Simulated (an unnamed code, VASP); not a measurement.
# TeMoS: VASP beside the unnamed code, part 2 of 2

Aim: how closely do two programs agree when they are given the same cell, functional and k mesh? Of the first pair: The structure shown is the start of the unnamed-code relaxation below; VASP solves that cell, so the two are compared at the walk's first step.

VASP 6.6.1 and the unnamed code.

So far: Starting point; the unnamed code: relaxation, PBE; VASP: single point, PBE, start cell, pair 1.

## 3. VASP: single point, PBE, start cell, pair 1 (continued)

Level of this step: PBE, no spin polarisation; plane waves and PAW (Te, Mo_sv, S) (VASP).

Numbers of over 12 decimals in the logs are rounded to 6 here.

Parts of OUTCAR (step 3):

```text
ion  position               nearest neighbor table
   1  0.667  0.333  0.260-   2 2.63   2 2.63   2 2.63
   2  0.000  0.000  0.318-   3 2.52   3 2.52   3 2.52   1 2.63   1 2.63   1 2.63
   3  0.667  0.333  0.370-   2 2.52   2 2.52   2 2.52

  LATTYP: Found a hexagonal cell.
 ALAT       =     3.3915370000
 C/A-ratio  =     8.9891936901

 Subroutine GETGRP returns: Found  6 space group operations
 (whereof  6 operations were pure point group operations)

The static configuration has the point symmetry C_3v.

 Found     12 irreducible k-points:

   k-points           NKPTS =     12   k-points in BZ     NKDIM =     12   number of bands    NBANDS=     19

   dimension x,y,z NGX =    24 NGY =   24 NGZ =  200
   dimension x,y,z NGXF=    48 NGYF=   48 NGZF=  400

   ENCUT  =  400.0 eV  29.40 Ry    5.42 a.u.   5.53  5.53 49.72*2*pi/ulx,y,z

   NELECT =      26.0000    total number of electrons

 k-points in reciprocal lattice and weights: Automatic mesh
   0.00000000  0.00000000  0.00000000       0.012
   0.11111111  0.00000000  0.00000000       0.074
   0.22222222 -0.00000000  0.00000000       0.074
   0.33333333  0.00000000  0.00000000       0.074
   0.44444444 -0.00000000  0.00000000       0.074
   0.11111111  0.11111111  0.00000000       0.074
   0.22222222  0.11111111  0.00000000       0.148
   0.33333333  0.11111111  0.00000000       0.148
   0.44444444  0.11111111  0.00000000       0.074
   0.22222222  0.22222222  0.00000000       0.074
   0.33333333  0.22222222  0.00000000       0.148
   0.33333333  0.33333333  0.00000000       0.025

 dipolmoment           0.000000      0.000000      0.064770 electrons x Angstroem

 average (electrostatic) potential at core
       1 -96.8892       2 -84.2683       3 -93.9137

 E-fermi :  -2.1094

 k-point     1 :       0.0000    0.0000    0.0000
  band No.  band energies     occupation
    ...
      9      -4.9682      2.00000
     10      -4.5115      2.00000
     11      -3.7832      2.00000
     12      -3.7832      2.00000
     13      -2.8141      2.00000
     14      -0.4424      0.00000
     15      -0.4424      0.00000
     16       1.2454      0.00000
     17       1.2454      0.00000
     18       1.5456      0.00000
    ...

 k-point     2 :       0.1111    0.0000    0.0000
  band No.  band energies     occupation
    ...
      9      -4.8640      2.00000
     10      -4.7620      2.00000
     11      -3.9675      2.00000
     12      -3.7223      2.00000
     13      -2.8884      2.00000
     14      -0.6351      0.00000
     15      -0.3862      0.00000
     16       0.3609      0.00000
     17       1.0890      0.00000
     18       1.8019      0.00000
    ...

 k-point     3 :       0.2222   -0.0000    0.0000
  band No.  band energies     occupation
    ...
      9      -5.5595      2.00000
     10      -4.8390      2.00000
     11      -4.0747      2.00000
     12      -3.8776      2.00000
     13      -3.2691      2.00000
     14      -0.8310      0.00000
     15      -0.5372      0.00000
     16      -0.2862      0.00000
     17       1.0312      0.00000
     18       2.4005      0.00000
    ...

  Total       -0.0393229     -0.0393229      0.8664877     -0.0000000      0.0000000      0.0000000
  in kB       -0.2074509     -0.2074508      4.5712184     -0.0000000      0.0000000      0.0000000
  external PRESSURE =       1.3854389 kB  Pullay stress =       0.0000000 kB

  energy-cutoff  :      400.00
  volume of cell :      303.70
      direct lattice vectors                 reciprocal lattice vectors
     3.391537000  0.000000000  0.000000000     0.294851567  0.170232593  0.000000000
    -1.695768000  2.937157000  0.000000000     0.000000000  0.340465287  0.000000000
     0.000000000  0.000000000 30.487183000     0.000000000  0.000000000  0.032800669

 POSITION                                       TOTAL-FORCE (eV/Angst)
 -----------------------------------------------------------------------------------
      1.69577      0.97905      7.93147         0.000000     -0.000000     -1.744329
      0.00000      0.00000      9.69269        -0.000000     -0.000000      3.065843
      1.69577      0.97905     11.27506        -0.000000      0.000000     -1.321513
 -----------------------------------------------------------------------------------
    total drift:                                0.000508      0.000254     -0.000529

  FREE ENERGIE OF THE ION-ELECTRON SYSTEM (eV)
  ---------------------------------------------------
  free  energy   TOTEN  =       -19.5394526069 eV

  energy  without entropy=      -19.5394524049  energy(sigma->0) =      -19.53945251

 vacuum level on the upper side and lower side of the slab         3.318         2.142

 total charge
# of ion       s       p       d       tot
------------------------------------------
    1        1.385   2.037   0.079   3.501
    2        2.265   6.171   3.938  12.374
    3        1.362   2.278   0.000   3.641
--------------------------------------------------
tot          5.012  10.487   4.017  19.516

[... 3 further parts left out ...]
```

This run has no spin polarisation, so a moment on Mo, if there is one, isn't seen.

## 4. Side by side

Known differences besides the potentials themselves: the unnamed code cuts the interaction across the vacuum, VASP repeats the sheet with a dipole correction (LDIPOL); the data sets hold 36 valence electrons in the unnamed code (on its default PAW (the set named soft_2) files) and 26 in VASP; the cutoff is 420 eV in the unnamed code and 400 eV in VASP. Total energies have different zeros and are not compared.

Forces (eV/Å; atoms numbered as in POSCAR):

```
atom       unnamed x, y, z          VASP x, y, z
 Te1  0.000, 0.000, -1.723  0.000, 0.000, -1.744
 Mo2   0.000, 0.000, 3.042   0.000, 0.000, 3.066
  S3  0.000, 0.000, -1.319  0.000, 0.000, -1.322
```

The forces differ by 11 meV/Å r.m.s., which is 0.9 % of the r.m.s. force of 1.256 eV/Å (both taken over all components). Where the cell holds vacuum, a pressure given here is an average over it and none of the material.

## 5. The unnamed code: relaxation, PBE

This run makes the geometry at which the two programs are then compared.

The structure compared here is the end of the unnamed-code relaxation.

This is the run of step 2 again, met here at its other cell.

## 6. VASP: single point, PBE, relaxed cell, pair 2

The same cell, functional, mesh and smearing now go to VASP, with its own data sets.

Contents of INCAR:

```
SYSTEM = TeMoS
PREC = Accurate
ENCUT = 400
EDIFF = 1E-06
NELM = 120
ISMEAR = -1
SIGMA = 0.05
LREAL = .FALSE.
ALGO = Normal
GGA = PE
NBANDS = 19
LASPH = .TRUE.
LORBIT = 11
LWAVE = .FALSE.
LCHARG = .FALSE.
ISIF = 2
LDIPOL = .TRUE.
IDIPOL = 3
DIPOL = 0.5 0.5 0.316
LVHAR = .TRUE.
GGA_COMPAT = .FALSE.
EFERMI = MIDGAP
NELMDL = -8
KPAR = 2
```

Contents of POSCAR:

```
TeMoS
1.0
    3.3671739440      0.0000000000      0.0000000000
   -1.6835869720      2.9160581745      0.0000000000
    0.0000000000      0.0000000000     30.4871834033
Te Mo S
1 1 1
Direct
    0.6666666667      0.3333333333      0.2582467250
    0.0000000000      0.0000000000      0.3206928729
    0.6666666667      0.3333333333      0.3689741153
```

Contents of KPOINTS:

```
Automatic mesh
0
Gamma
9 9 1
0 0 0
```

Potentials, in the order of the species: Te, Mo_sv and S (PBE family, release 64).

Command:

```console
$ mpirun -np 2 vasp_std
```

The program printed:

```text
[... set-up lines as in an earlier step ...]
 entering main loop
       N       E                     dE             d eps       ncg     rms          rms(c)
DAV:   1     0.121131627903E+03    0.12113E+03   -0.11303E+04   648   0.818E+02
DAV:   2    -0.934009000150E+01   -0.13047E+03   -0.12622E+03   619   0.184E+02
DAV:   3    -0.207452037556E+02   -0.11405E+02   -0.11344E+02   650   0.493E+01
DAV:   4    -0.209290133777E+02   -0.18381E+00   -0.18316E+00   679   0.662E+00
[...]
DAV:  27    -0.197334398160E+02   -0.15114E-05   -0.16728E-08   307   0.466E-04    0.437E-04
DAV:  28    -0.197334414089E+02   -0.15929E-05   -0.36090E-08   317   0.544E-04    0.349E-04
DAV:  29    -0.197334418580E+02   -0.44910E-06   -0.68478E-09   293   0.342E-04
   1 F= -.19733442E+02 E0= -.19733440E+02  d E =-.298506E-05
```

From OUTCAR (step 6):

```text
  Total       -0.1091755     -0.1091755     -0.1016742      0.0000000      0.0000000      0.0000000
  in kB       -0.5843280     -0.5843280     -0.5441798      0.0000000      0.0000000      0.0000000
  external PRESSURE =      -0.5709453 kB  Pullay stress =       0.0000000 kB

 POSITION                                       TOTAL-FORCE (eV/Angst)
 -----------------------------------------------------------------------------------
      1.68359      0.97202      7.87322         0.000000     -0.000000     -0.010184
      0.00000      0.00000      9.77702        -0.000000      0.000000      0.014557
      1.68359      0.97202     11.24898        -0.000000     -0.000000     -0.004372
 -----------------------------------------------------------------------------------
    total drift:                               -0.000000      0.000000     -0.000455

  FREE ENERGIE OF THE ION-ELECTRON SYSTEM (eV)
  ---------------------------------------------------
  free  energy   TOTEN  =       -19.7334418580 eV

  energy  without entropy=      -19.7334388730  energy(sigma->0) =      -19.73344037

[... 1 part as in an earlier step ...]

[... 2 further parts left out ...]
[key lines of the parts left out:]
E-fermi :  -1.8535
```

## 7. Differences

What differs besides the data sets and the points named for the pairs above, as far as they apply: the data sets hold 36 valence electrons in the unnamed code (on its default PAW (the set named soft_2) files) and 26 in VASP. Total energies have different zeros and are not compared.

The two programs side by side:

| quantity | unnamed code | VASP | difference |
| --- | --- | --- | --- |
| gap on the k mesh (eV) | 1.002 | 1.012 | -0.010 |

The largest component of a force difference here is 14 meV/Å. A gap on the mesh is an upper bound, since the band edges may lie between its points. Where the cell holds vacuum, a pressure given here is an average over it and none of the material.

## 8. Results

```
r.m.s. force difference (single point, PBE, start cell, pair 1)           : 0.86 % of the r.m.s. force
difference in gap on the k mesh (single point, PBE, relaxed cell, pair 2) : -0.0097 eV
```

**Reading.** The r.m.s. force difference is 0.86 % of the r.m.s. force (single point, PBE, start cell, pair 1), within the 3 % picked in this series as the mark of a large difference. The data sets hold unlike numbers of valence electrons (36 in the unnamed code and 26 in VASP), so part of the differences may come from the potentials. How closely two codes agree says nothing of how well the functional describes the real material.

[Lines on the potential files, build, host, timing and source positions are cut from VASP's logs without a mark.]

[Logs are printed without paths, hosts, clocks, repeated set-up lines and the standing remarks that a program may print on its own settings, such as how far it seeks lower states.]

[Hosts, paths, dates, database ids (printed as entryN), source tags and the programs' standing remarks are cut or masked in the printed files.]

[VASP runs that did not converge can be left out without a line of their own.]
